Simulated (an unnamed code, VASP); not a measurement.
# LaSiGeOs2: VASP beside the unnamed code, part 2 of 2

One calculation is typed for both programs; each brings its own data sets and cutoff. How far apart do they land? The cell is invented: As first built, before any earlier steps moved the atoms: it takes the CeSiGePd2 structure with some of its atoms replaced by other elements, volume scaled by an estimate. It may not be a known or stable phase. The cell comes out of the VASP series on this material, whose earlier steps may have relaxed, scaled or displaced it; both programs get it as it stands.

VASP 6.6.1 and the unnamed code.

So far. Step 2 (unnamed code: single point, PBEsol): The run ends at a pressure of -5.10 GPa, with forces up to 0.77 eV/Å.

## Step 3: VASP: single point, PBEsol (continued)

Level of this step: PBEsol; plane waves and PAW (Os, La, Ge_d, Si); invented cell (VASP).

Numbers of over 12 decimals in the logs are rounded to 6 here.

Parts of OUTCAR (step 3):

```text
ion  position               nearest neighbor table
   1  0.755  0.252  0.494-   5 2.34   5 2.41   4 2.49   4 2.54   2 2.98   2 3.01   2 3.03   2 3.05
                             3 3.24   3 3.31   3 3.36   3 3.38
   2  0.253  0.754  0.505-   5 2.39   5 2.41   4 2.47   4 2.51   1 2.98   1 3.01   1 3.03   1 3.05
                             3 3.31   3 3.31   3 3.31   3 3.35
   3  0.002  0.009  0.011-   1 3.24   4 3.24   4 3.27   4 3.28   5 3.29   2 3.31   1 3.31   2 3.31
                             2 3.31   5 3.33   2 3.35   5 3.36   1 3.36   1 3.38   5 3.40
   4  0.622  0.627  0.998-   2 2.47   1 2.49   2 2.51   1 2.54   5 2.71   3 3.24   3 3.27   3 3.28

  LATTYP: Found a body centered tetragonal cell.
 ALAT       =     4.2688503656
 C/A-ratio  =     2.3837292061

 Subroutine GETGRP returns: Found  1 space group operations
 (whereof  1 operations were pure point group operations)

The static configuration has the point symmetry C_1 .

 Found    128 irreducible k-points:

   k-points           NKPTS =    128   k-points in BZ     NKDIM =    128   number of bands    NBANDS=     28

   dimension x,y,z NGX =    40 NGY =   40 NGZ =   40
   dimension x,y,z NGXF=    80 NGYF=   80 NGZF=   80

   ENCUT  =  410.0 eV  30.13 Ry    5.49 a.u.   9.77  9.77  9.77*2*pi/ulx,y,z

   NELECT =      45.0000    total number of electrons

 k-points in reciprocal lattice and weights: Automatic mesh
   0.00000000  0.00000000  0.00000000       0.004
   0.16666667  0.00000000 -0.00000000       0.008
   0.33333333 -0.00000000 -0.00000000       0.008
   0.50000000  0.00000000 -0.00000000       0.004
   0.00000000  0.16666667 -0.00000000       0.008
   0.16666667  0.16666667 -0.00000000       0.008
   0.33333333  0.16666667 -0.00000000       0.008
   0.50000000  0.16666667 -0.00000000       0.008
  -0.33333333  0.16666667  0.00000000       0.008
[...]
-0.33333333 -0.16666667  0.42857143       0.008
  -0.16666667 -0.16666667  0.42857143       0.008

 average (electrostatic) potential at core
       1 -42.9556       2 -42.9641       3 -95.1588       4 -70.1230       5 -80.3074

 E-fermi :   8.2879

 k-point     1 :       0.0000    0.0000    0.0000
  band No.  band energies     occupation
    ...
     19       6.9962      2.00000
     20       7.6015      2.00001
     21       7.7846      2.00215
     22       7.8235      2.00494
     23       7.9200      2.02591
     24       8.4988     -0.05980
     25      10.1584     -0.00000
     26      10.2544     -0.00000
     27      10.3045     -0.00000
     28      10.9430     -0.00000

 k-point     2 :       0.1667    0.0000   -0.0000
  band No.  band energies     occupation
    ...
     19       7.1868      2.00000
     20       7.5464      2.00000
     21       7.5941      2.00001
     22       7.7773      2.00182
     23       8.0136      2.06550
     24       8.4986     -0.05961
     25       9.9423     -0.00000
     26      10.2971     -0.00000
     27      10.3724     -0.00000
     28      10.9873     -0.00000

 k-point     3 :       0.3333   -0.0000   -0.0000
  band No.  band energies     occupation
    ...
     19       6.8134      2.00000
     20       7.0223      2.00000
     21       7.1624      2.00000
     22       7.3804      2.00000
     23       7.9611      2.04301
     24       9.3793     -0.00000
     25       9.4697     -0.00000
     26      10.5692     -0.00000
     27      10.7311     -0.00000
     28      11.0868     -0.00000

  Total       -3.5665027     -2.4556260     -2.5509600      0.0508018      0.1947422      0.3399536
  in kB      -61.6301783    -42.4339129    -44.0813115      0.8778696      3.3651998      5.8744954
  external PRESSURE =     -49.3818009 kB  Pullay stress =       0.0000000 kB

  energy-cutoff  :      410.00
  volume of cell :       92.72
      direct lattice vectors                 reciprocal lattice vectors
    -2.134425183  2.134425183  5.087891646     0.000000000  0.234255107  0.098272533
     2.134425183 -2.134425183  5.087891646     0.234255107  0.000000000  0.098272533
     2.134425183  2.134425183 -5.087891646     0.234255107  0.234255107  0.000000000

 POSITION                                       TOTAL-FORCE (eV/Angst)
 -----------------------------------------------------------------------------------
     -0.01990      2.12925      2.60707         0.370024     -0.462325     -0.523374
      2.14837      0.00946      2.55575        -0.207527     -0.298005      0.039344
      0.03796      0.00772      0.00025        -0.169349     -0.143906     -0.031575
      2.14027      2.12025      1.27637        -0.144798      0.249518      0.395992
      2.13886      2.08760     -1.43831         0.151651      0.654718      0.119614
 -----------------------------------------------------------------------------------
    total drift:                               -0.000195      0.000287      0.000468

  FREE ENERGIE OF THE ION-ELECTRON SYSTEM (eV)
  ---------------------------------------------------
  free  energy   TOTEN  =       -43.3044128185 eV

  energy  without entropy=      -43.3068138009  energy(sigma->0) =      -43.30521315

 total charge
# of ion       s       p       d       f       tot
--------------------------------------------------
    1        0.589   0.574   6.202   0.000   7.365
    2        0.587   0.574   6.197   0.000   7.358
    3        2.038   5.633   0.718   0.148   8.538
    4        1.101   1.324  10.103   0.000  12.527
    5        0.746   0.922   0.000   0.000   1.668
--------------------------------------------------
tot          5.061   9.028  23.219   0.148  37.456

[... 3 further parts left out ...]
```

The run ends at a pressure of -4.94 GPa, with forces up to 0.79 eV/Å.

## Step 4: Side by side

Known differences besides the PAW data sets themselves: the data sets hold 61 valence electrons in the unnamed code (default PAW (the set named soft_2) files) and 45 in VASP; the cutoff is 420 eV in the unnamed code and 410 eV in VASP; the unnamed code makes its cores anew for this functional, VASP keeps those of its PBE data sets; VASP leaves aspherical gradient terms in its spheres out (LASPH is not set), the unnamed code keeps them. Total energies have different zeros and are not compared.

Compared:

| quantity | unnamed code | VASP | difference |
| --- | --- | --- | --- |
| pressure (GPa) | -5.10 | -4.94 | -0.16 |

Forces (eV/Å; atoms numbered as in POSCAR):

| atom | unnamed code x, y, z | VASP x, y, z |
| --- | --- | --- |
| Os1 | 0.366, -0.450, -0.505 | 0.370, -0.462, -0.523 |
| Os2 | -0.202, -0.296, 0.055 | -0.208, -0.298, 0.039 |
| La3 | -0.169, -0.143, -0.027 | -0.169, -0.144, -0.032 |
| Ge4 | -0.143, 0.248, 0.418 | -0.145, 0.250, 0.396 |
| Si5 | 0.148, 0.641, 0.059 | 0.152, 0.655, 0.120 |

The forces differ by 18 meV/Å r.m.s., which is 5.8 % of the r.m.s. force of 0.32 eV/Å (both taken over all components). The unnamed code's pressure holds a Pulay correction of 0.03 GPa; VASP's holds none.

## Step 5: What moves the difference

The difference is large enough to ask for its cause, so further runs change the set-up of one program at a time, as the table lists.

| run | r.m.s. force difference (% of the r.m.s. force) |
| --- | --- |
| as above | 5.8 |
| cores kept as stored, as VASP does, whose cores stay as stored | 5.2 |
| unnamed code's larger PAW set (cutoff 700 eV), whose cores stay as stored | 5.7 |

Wall times of the further runs, in the table's order: the unnamed code 24 s and the unnamed code 95 s, on 2 threads of Arm Neoverse V2, shared host.

## Step 6: Summary of results

| Item | Value |
| --- | --- |
| r.m.s. force difference (single point, PBEsol) | 5.8 % of the r.m.s. force |

The r.m.s. force difference is 5.8 % of the r.m.s. force (single point, PBEsol), beyond the 3 % picked in this series as the mark of a large difference. For single point, PBEsol: no further run halves the r.m.s. force difference; only the unnamed code's side was varied. 1 further run on this material is not shown. How closely two codes agree says nothing of how well the functional describes the real material.

[Lines on the potential files, build, host, timing and source positions are cut from VASP's logs without a mark.]

[Logs are printed without paths, hosts, clocks, repeated set-up lines and the standing remarks that a program may print on its own settings, such as how far it seeks lower states.]

[Hosts, paths, dates, database ids (printed as entryN), source tags and the programs' standing remarks are cut or masked in the printed files.]
